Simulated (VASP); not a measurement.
# ScTc3 (Fm-3m) in VASP: further runs

The runs below take ScTc3 through single point, relaxation of cell and atoms, with PBEsol, PBEsol+D3(BJ), LDA.

Program: VASP 6.6.1. These are calculated values, not measurements. Logs are shortened: lines on timing, memory, paths and dates and some standing lists are left out, and cuts for length are marked.

## 1. The cell of the first run

Symmetry: Fm-3m, No. 225, cubic system. Conventional cell: a = 6.197 Å, b = 6.197 Å, c = 6.197 Å, α = 90.00°, β = 90.00°, γ = 90.00°. Sc (site symmetry m-3m) has 14 Tc at 2.68 to 3.10 Å within 3.5 Å. Tc (site symmetry -43m) has 4 Sc at 2.68 Å and 10 Tc at 2.68 to 3.10 Å within 3.5 Å. Tc (site symmetry m-3m) has 8 Tc at 2.68 Å and 6 Sc at 3.10 Å within 3.5 Å.

## 2. Single point, PBEsol

File INCAR:

```
  ALGO = Normal
  EDIFF = 1E-7
  ENCUT = 520
  GGA = PS
  ISIF = 2
  ISMEAR = -1
  LASPH = True
  LCHARG = True
  LELF = True
  LREAL = False
  LVHAR = True
  LWAVE = False
  NBANDS = 33
  NELM = 80
  PREC = Accurate
  SIGMA = 0.05
```

File KPOINTS:

```
k-points
0
Gamma
  6 6 6
```

File POSCAR:

```
ScTc3
1.0
    0.0000000000      3.0982941762      3.0982941762
    3.0982941762      0.0000000000      3.0982941762
    3.0982941762      3.0982941762      0.0000000000
Sc Tc
1 3
Direct
    0.0000000000      0.0000000000      0.0000000000
    0.2500000000      0.2500000000      0.2500000000
    0.7500000000      0.7500000000      0.7500000000
    0.5000000000      0.5000000000      0.5000000000
```

Potentials or basis: VASP PAW PBE potentials, release 64 (Sc_sv, Tc_pv).

Command:

```sh
> cat potpaw_PBE.64/Sc_sv/POTCAR potpaw_PBE.64/Tc_pv/POTCAR > POTCAR
> mpirun -np 1 vasp_std > vasp.out
```

OUTCAR:

```text
EDIFF = 1E-7
   ENCUT = 520
   GGA = PS
   ISIF = 2
   ISMEAR = -1
   LASPH = True
   LREAL = False
   NELM = 80
   PREC = Accurate

 ion  position               nearest neighbor table
   1  0.000  0.000  0.000-   3 2.68   3 2.68   3 2.68   2 2.68   3 2.68   2 2.68   2 2.68   2 2.68
                             4 3.10   4 3.10   4 3.10   4 3.10   4 3.10   4 3.10
   2  0.250  0.250  0.250-   1 2.68   1 2.68   1 2.68   1 2.68   4 2.68   4 2.68   4 2.68   4 2.68
                             3 3.10   3 3.10   3 3.10   3 3.10   3 3.10   3 3.10
   3  0.750  0.750  0.750-   4 2.68   4 2.68   4 2.68   1 2.68   4 2.68   1 2.68   1 2.68   1 2.68
                             2 3.10   2 3.10   2 3.10   2 3.10   2 3.10   2 3.10
   4  0.500  0.500  0.500-   2 2.68   2 2.68   2 2.68   2 2.68   3 2.68   3 2.68   3 2.68   3 2.68
                             1 3.10   1 3.10   1 3.10   1 3.10   1 3.10   1 3.10

  LATTYP: Found a face centered cubic cell.
 ALAT       =     6.1965883524

  Lattice vectors:

 A1 = (   0.0000000000,   3.0982941762,   3.0982941762)
 A2 = (   3.0982941762,   0.0000000000,   3.0982941762)
 A3 = (   3.0982941762,   3.0982941762,   0.0000000000)

Analysis of symmetry for initial positions (statically):
=====================================================================
 Subroutine PRICEL returns:
 Original cell was already a primitive cell.

 Routine SETGRP: Setting up the symmetry group for a
 face centered cubic supercell.

 Subroutine GETGRP returns: Found 48 space group operations
 (whereof 48 operations were pure point group operations)
 out of a pool of 48 trial point group operations.

The static configuration has the point symmetry O_h .

Analysis of symmetry for dynamics (positions and initial velocities):
=====================================================================
 Subroutine PRICEL returns:
 Original cell was already a primitive cell.

 Routine SETGRP: Setting up the symmetry group for a
 face centered cubic supercell.

 Subroutine GETGRP returns: Found 48 space group operations
 (whereof 48 operations were pure point group operations)
 out of a pool of 48 trial point group operations.

The dynamic configuration has the point symmetry O_h .

 Subroutine INISYM returns: Found 48 space group operations
 (whereof 48 operations are pure point group operations),
 and found     1 'primitive' translations

----------------------------------------------------------------------------------------

[... 87 lines left out ...]
   EDIFF  = 0.1E-06   stopping-criterion for ELM
   LREAL  =      F    real-space projection
   EDIFFG = 0.1E-05   stopping-criterion for IOM
   NSW    =      0    number of steps for IOM
   IBRION =     -1    ionic relax: 0-MD 1-quasi-New 2-CG
   NFREE  =      0    steps in history (QN), initial steepest desc. (CG)
   ISIF   =      2    stress and relaxation
   ISYM   =      2    0-nonsym 1-usesym 2-fastsym
   POTIM  = 0.5000    time-step for ionic-motion
   TEBEG  =    0.0;   TEEND  =   0.0 temperature during run
   PSTRESS=    0.0 pullay stress
   NELECT =      50.0000    total number of electrons
   NUPDOWN=      -1.0000    fix difference up-down
   EMIN   =  10.00;   EMAX   =-10.00  energy-range for DOS
   EFERMI =   0.00;   METHOD = LEGACY
   ISMEAR =    -1;   SIGMA  =   0.05  broadening in eV -4-tet -1-fermi 0-gaus
   EFERMI_NEDOS =   21; number of points for ismear=-14 and -15
   IALGO  =     38    algorithm
   IMIX   =      4    mixing-type and parameters
     AMIX     =   0.40;   BMIX     =  1.00
     AMIX_MAG =   1.60;   BMIX_MAG =  1.00
  volume/ion in A,a.u.               =      14.87       100.35
  Fermi-wavevector in a.u.,A,eV,Ry     =   1.545013  2.919652 32.478000  2.387066
  Thomas-Fermi vector in A             =   2.650452
   LORBIT       =      0    0 simple, 1 ext, 2 COOP (PROOUT), +10 PAW based schemes
   GGA     = PS    functional components
   LHFCALC =     F    Hartree Fock is set to
   AEXX    =    0.0000 exact exchange contribution
   IVDW    =     0    specifies the selected vdW correction
   LEPSILON=     F    determine dielectric tensor
   LRPA    =     F    only Hartree local field effects (RPA)
 non-spin polarized calculation
  energy-cutoff  :      520.00
  volume of cell :       59.48
 maximum number of plane-waves:      1639
 NGX is ok and might be reduce to    36
   NGX = 17   NGY = 17   NGZ = 17

 number of electron      50.0000000 magnetization

 Free energy of the ion-electron system (eV)
  ---------------------------------------------------
  ext. energy  EPLUGINS =         0.00000000
  ---------------------------------------------------
  free energy    TOTEN  =       -40.76903081 eV

  energy without entropy =      -40.74065567  energy(sigma->0) =      -40.75484324

 E-fermi :  11.0531     XC(G=0): -13.3587

 val. band max:       11.0266588805   @ k =   0.5000   0.3333   0.0000
 cond. band min:      11.0665368973   @ k =   0.5000   0.3333   0.1667
 fundamental gap:      0.0398780168
 Fermi energy:        11.0530750829

 k-point     1 :       0.0000    0.0000    0.0000
  band No.  band energies     occupation
      1     -37.0881      2.00000
      2     -28.5747      2.00000
      3     -28.5747      2.00000
      4     -28.5747      2.00000
      5     -27.8850      2.00000
      6     -27.8850      2.00000
[... 565 lines left out ...]
     32      13.8748      0.00000
     33      14.6830      0.00000

------------------------ aborting loop because EDIFF is reached ----------------------------------------

  FORCE on cell =-STRESS in cart. coord.  units (eV):
  Direction    XX          YY          ZZ          XY          YZ          ZX
  --------------------------------------------------------------------------------------
  -------------------------------------------------------------------------------------
  Total       -0.0425773     -0.0425773     -0.0425773     -0.0000000     -0.0000000      0.0000000
  in kB       -1.1468088     -1.1468088     -1.1468088     -0.0000000     -0.0000000      0.0000000
  external PRESSURE =      -1.1468088 kB  Pullay stress =       0.0000000 kB

 VOLUME and BASIS-vectors are now :
 -----------------------------------------------------------------------------
  energy-cutoff  :      520.00
  volume of cell :       59.48
      direct lattice vectors                 reciprocal lattice vectors
     0.000000000  3.098294176  3.098294176    -0.161379124  0.161379124  0.161379124
     3.098294176  0.000000000  3.098294176     0.161379124 -0.161379124  0.161379124
     3.098294176  3.098294176  0.000000000     0.161379124  0.161379124 -0.161379124

 POSITION                                       TOTAL-FORCE (eV/Angst)
 -----------------------------------------------------------------------------------
      0.00000      0.00000      0.00000        -0.000000     -0.000000      0.000000
      1.54915      1.54915      1.54915         0.000000      0.000000      0.000000
      4.64744      4.64744      4.64744        -0.000000     -0.000000     -0.000000
      3.09829      3.09829      3.09829        -0.000000     -0.000000      0.000000
 -----------------------------------------------------------------------------------
    total drift:                                0.000000      0.000000      0.000000

  FREE ENERGIE OF THE ION-ELECTRON SYSTEM (eV)
  ---------------------------------------------------
  free  energy   TOTEN  =       -40.7690308144 eV

  energy  without entropy=      -40.7406556686  energy(sigma->0) =      -40.75484324
```

Wall time 37 s (1 thread of Intel Xeon Platinum 8488C (Sapphire Rapids), shared host); peak memory 0.21 GiB.

Results:

| Item | Value |
| --- | --- |
| Free energy | -40.7690 eV |
| Pressure | -0.1 GPa |
| Band gap on the k mesh | zero (bands 25 and 26 overlap by 0.19 eV) |

Caveat: the PAW data sets were made with another functional, which shifts forces and pressure a little.

## 3. Relaxation of cell and atoms, PBEsol+D3(BJ)

This run uses another cell than the first one, of 15.24 Å³/atom.

File INCAR:

```
SYSTEM = ScTc3
PREC = Accurate ; ENCUT = 600
EDIFF = 1E-6 ; ISMEAR = -1
SIGMA = 0.05 ; LREAL = .False.
LASPH = .True. ; NELM = 60
ALGO = Normal ; ISIF = 3
LWAVE = .False. ; LCHARG = .False.
GGA = PS ; IVDW = 12
IBRION = 2 ; NSW = 80
EDIFFG = -0.005
```

File KPOINTS:

```
regular mesh
0
Gamma
  6 6 6
  0 0 0
```

File POSCAR:

```
ScTc3
1.0
    0.0000000000      3.1239900000      3.1239900000
    3.1239900000      0.0000000000      3.1239900000
    3.1239900000      3.1239900000      0.0000000000
Sc Tc
1 3
Direct
    0.0000000000      0.0000000000      0.0000000000
    0.2500000000      0.2500000000      0.2500000000
    0.7500000000      0.7500000000      0.7500000000
    0.5000000000      0.5000000000      0.5000000000
```

Potentials or basis: VASP PAW PBE potentials, release 64 (Sc_sv, Tc_pv).

Command:

```sh
> cat potpaw_PBE.64/Sc_sv/POTCAR potpaw_PBE.64/Tc_pv/POTCAR > POTCAR
> mpirun -np 1 vasp_std > vasp.out
```

It took 2.8 min on 1 thread of Intel Xeon Platinum 8488C (Sapphire Rapids), shared host; peak memory 0.24 GiB.

Results (log left out):

```yaml
Free_energy: -43.2362 eV
Relaxed_volume: 14.46 Å³/atom
Relaxed_cell: a = 4.341 Å, b = 4.341 Å, c = 4.341 Å, α = 60.00°, β = 60.00°, γ = 60.00°
Space_group_after_relaxing_to_0.1_Å: Fm-3m (No. 225)
Energy_gained_by_relaxing: 30.1 meV/atom
Ionic_steps: 7
Pressure_after_relaxing: 0.0 GPa
Band_gap_on_the_k_mesh: zero (bands 25 and 26 overlap by 0.17 eV)
Dispersion_energy_per_atom: -0.625 eV
```

Step by step:
| step | energy change (eV) | largest force (eV/Å) | pressure (GPa) | volume (Å³) |
| --- | --- | --- | --- | --- |
| 1 | 0.0000 | 0.0000 | -11.84 | 60.98 |
| 2 | 0.5421 | 0.0000 | 37.40 | 51.57 |
| 3 | -0.1204 | 0.0000 | -0.54 | 57.98 |
| 4 | -0.1206 | 0.0000 | -0.09 | 57.88 |
| 5 | -0.1206 | 0.0000 | 0.19 | 57.82 |
| 6 | -0.1205 | 0.0000 | -0.31 | 57.94 |
| 7 | -0.1206 | 0.0000 | 0.00 | 57.86 |

Final structure:
```
Sc Tc
1.0
     0.00000    3.06981    3.06981
     3.06981    0.00000    3.06981
     3.06981    3.06981    0.00000
Sc Tc
1 3
Direct
  0.00000 0.00000 0.00000
  0.25000 0.25000 0.25000
  0.75000 0.75000 0.75000
  0.50000 0.50000 0.50000
```

Levels at points of the mesh, in eV from the Fermi level:
```tsv
k point	band 22	band 23	band 24	band 25	band 26	band 27	band 28	band 29
(0.00, 0.00, 0.00)	-3.04	-0.67	-0.67	-0.67	0.70	0.70	1.53	1.53
(0.50, 0.00, 0.00)	-2.86	-2.21	-2.21	-2.13	0.61	0.61	1.37	1.37
(0.50, 0.50, 0.00)	-1.22	-1.22	0.15	0.18	0.18	0.37	1.42	1.48
```

Caveat: the PAW data sets were made with another functional, which shifts forces and pressure a little.

## 4. Relaxation of cell and atoms, PBEsol

This run uses another cell than the first one, of 15.24 Å³/atom.

File INCAR:

```
ALGO = Normal
EDIFF = 1E-6
EDIFFG = -0.005
ENCUT = 600
GGA = PS
IBRION = 2
ISIF = 3
ISMEAR = -1
LASPH = T
LCHARG = F
LREAL = F
LWAVE = F
NELM = 100
NSW = 80
PREC = Accurate
SIGMA = 0.05
```

File KPOINTS:

```
k-points
0
Gamma
  6 6 6
```

POSCAR is that of step 3.

Command:

```sh
> cat potpaw_PBE.64/Sc_sv/POTCAR potpaw_PBE.64/Tc_pv/POTCAR > POTCAR
> mpirun -np 1 vasp_std > vasp.out
```

Run time: 94 s. Hardware: 1 thread of Intel Xeon Platinum 8488C (Sapphire Rapids), shared host; peak memory 0.23 GiB.

The run converged. Its results:

```yaml
Free_energy: -40.7717 eV
Relaxed_volume: 14.87 Å³/atom
Relaxed_cell: a = 4.382 Å, b = 4.382 Å, c = 4.382 Å, α = 60.00°, β = 60.00°, γ = 60.00°
Space_group_after_relaxing_to_0.1_Å: Fm-3m (No. 225)
Energy_gained_by_relaxing: 6.6 meV/atom
Ionic_steps: 4
Pressure_after_relaxing: -0.1 GPa
Band_gap_on_the_k_mesh: zero (bands 25 and 26 overlap by 0.19 eV)
```

Step by step:
| step | energy change (eV) | largest force (eV/Å) | pressure (GPa) | volume (Å³) |
| --- | --- | --- | --- | --- |
| 1 | 0.0000 | 0.0000 | -5.56 | 60.98 |
| 2 | 0.1014 | 0.0000 | 14.04 | 56.42 |
| 3 | -0.0265 | 0.0000 | -0.11 | 59.51 |
| 4 | -0.0265 | 0.0000 | -0.05 | 59.48 |

Final structure:
```
CELL_PARAMETERS angstrom
0.00000 3.09824 3.09824
3.09824 0.00000 3.09824
3.09824 3.09824 0.00000
ATOMIC_POSITIONS crystal
Sc 0.00000 0.00000 0.00000
Tc 0.25000 0.25000 0.25000
Tc 0.75000 0.75000 0.75000
Tc 0.50000 0.50000 0.50000
```

Levels at points of the mesh, in eV from the Fermi level:
| k point | band 23 | band 24 | band 25 | band 26 | band 27 | band 28 |
| --- | --- | --- | --- | --- | --- | --- |
| (0.00, 0.00, 0.00) | -0.62 | -0.62 | -0.62 | 0.68 | 0.68 | 1.48 |
| (0.50, 0.00, 0.00) | -2.10 | -2.10 | -2.03 | 0.60 | 0.60 | 1.31 |
| (0.50, 0.50, 0.00) | -1.17 | 0.16 | 0.20 | 0.20 | 0.37 | 1.37 |

Caveat: the PAW data sets were made with another functional, which shifts forces and pressure a little.

## 5. Relaxation of cell and atoms, LDA

This run uses another cell than the first one, of 15.24 Å³/atom.

File INCAR:

```
ALGO     = Normal         # electronic algorithm
EDIFF    = 1E-6           # SCF threshold, eV
EDIFFG   = -0.005         # ionic threshold
ENCUT    = 600            # plane-wave cutoff, eV
GGA      = CA             # functional
IBRION   = 2              # ionic algorithm
ISIF     = 3              # what is computed and relaxed
ISMEAR   = -1             # smearing method
LASPH    = T              # aspherical terms in the spheres
LCHARG   = F              # write CHGCAR
LREAL    = F              # projectors in reciprocal space
LWAVE    = F              # write WAVECAR
NELM     = 60             # most SCF steps
NSW      = 80             # ionic steps
PREC     = Accurate       # precision mode
SIGMA    = 0.05           # smearing width, eV
```

KPOINTS is that of step 4.

POSCAR is that of step 4.

Potentials or basis: VASP PAW LDA potentials, release 64 (Sc_sv, Tc_pv).

Command:

```sh
> cat potpaw_LDA.64/Sc_sv/POTCAR potpaw_LDA.64/Tc_pv/POTCAR > POTCAR
> mpirun -np 1 vasp_std > vasp.out
```

It took 2.2 min on 1 thread of Intel Xeon Platinum 8488C (Sapphire Rapids), shared host; peak memory 0.19 GiB.

The run converged. Its results:

```
Free energy                           : -42.4013 eV
Relaxed volume                        : 14.58 Å³/atom
Relaxed cell                          : a = 4.353 Å, b = 4.353 Å, c = 4.353 Å, α = 60.00°, β = 60.00°, γ = 60.00°
Space group after relaxing (to 0.1 Å) : Fm-3m (No. 225)
Energy gained by relaxing             : 21.7 meV/atom
Ionic steps                           : 7
Pressure after relaxing               : 0.0 GPa
Band gap on the k mesh                : zero (bands 25 and 26 overlap by 0.16 eV)
```

The path:
| step | energy change (eV) | largest force (eV/Å) | pressure (GPa) | volume (Å³) |
| --- | --- | --- | --- | --- |
| 1 | 0.0000 | 0.0000 | -10.10 | 60.98 |
| 2 | 0.3871 | 0.0000 | 30.41 | 52.88 |
| 3 | -0.0866 | 0.0000 | -0.37 | 58.42 |
| 4 | -0.0867 | 0.0000 | -0.07 | 58.34 |
| 5 | -0.0866 | 0.0000 | 0.15 | 58.29 |
| 6 | -0.0866 | 0.0000 | -0.25 | 58.39 |
| 7 | -0.0867 | 0.0000 | -0.01 | 58.33 |

Final structure:
```
Sc Tc
1.0
     0.00000    3.07811    3.07811
     3.07811    0.00000    3.07811
     3.07811    3.07811    0.00000
Sc Tc
1 3
Cartesian
  0.0000 0.0000 0.0000
  1.5391 1.5391 1.5391
  4.6172 4.6172 4.6172
  3.0781 3.0781 3.0781
```

Levels at points of the mesh, in eV from the Fermi level:
| k point | band 22 | band 23 | band 24 | band 25 | band 26 | band 27 | band 28 | band 29 |
| --- | --- | --- | --- | --- | --- | --- | --- | --- |
| (0.00, 0.00, 0.00) | -3.01 | -0.68 | -0.68 | -0.68 | 0.68 | 0.68 | 1.49 | 1.49 |
| (0.50, 0.00, 0.00) | -2.82 | -2.19 | -2.19 | -2.11 | 0.59 | 0.59 | 1.35 | 1.35 |
| (0.50, 0.50, 0.00) | -1.21 | -1.21 | 0.15 | 0.16 | 0.16 | 0.36 | 1.38 | 1.45 |

## 6. Overview

| task | level | potentials or basis | cell | cutoff (eV) | gap on the mesh (eV) | pressure (GPa) | relaxed volume (Å³/atom) |
| --- | --- | --- | --- | --- | --- | --- | --- |
| single point | PBEsol | VASP PAW PBE potentials, release 64 (Sc_sv, Tc_pv) | a = 4.382 Å, angles 60.0°, 4 atoms | 520 | none | -0.1 | - |
| relaxation of cell and atoms | PBEsol+D3(BJ) | VASP PAW PBE potentials, release 64 (Sc_sv, Tc_pv) | relaxed from a = 4.418 Å, angles 60.0°, 4 atoms | 600 | none | 0.0 | 14.46 |
| relaxation of cell and atoms | PBEsol | VASP PAW PBE potentials, release 64 (Sc_sv, Tc_pv) | relaxed from a = 4.418 Å, angles 60.0°, 4 atoms | 600 | none | -0.1 | 14.87 |
| relaxation of cell and atoms | LDA | VASP PAW LDA potentials, release 64 (Sc_sv, Tc_pv) | relaxed from a = 4.418 Å, angles 60.0°, 4 atoms | 600 | none | 0.0 | 14.58 |

Alike in all rows: no spin polarisation; k mesh 6 × 6 × 6; smearing fermi-dirac 0.05 eV.

Caveats: the PAW data sets were made with another functional, which shifts forces and pressure a little (at least some runs).

Total energies depend on the potentials used, so only differences within one code and one set of settings carry meaning.

The gap in the log of VASP goes by the Fermi energy; the results here count the filled bands.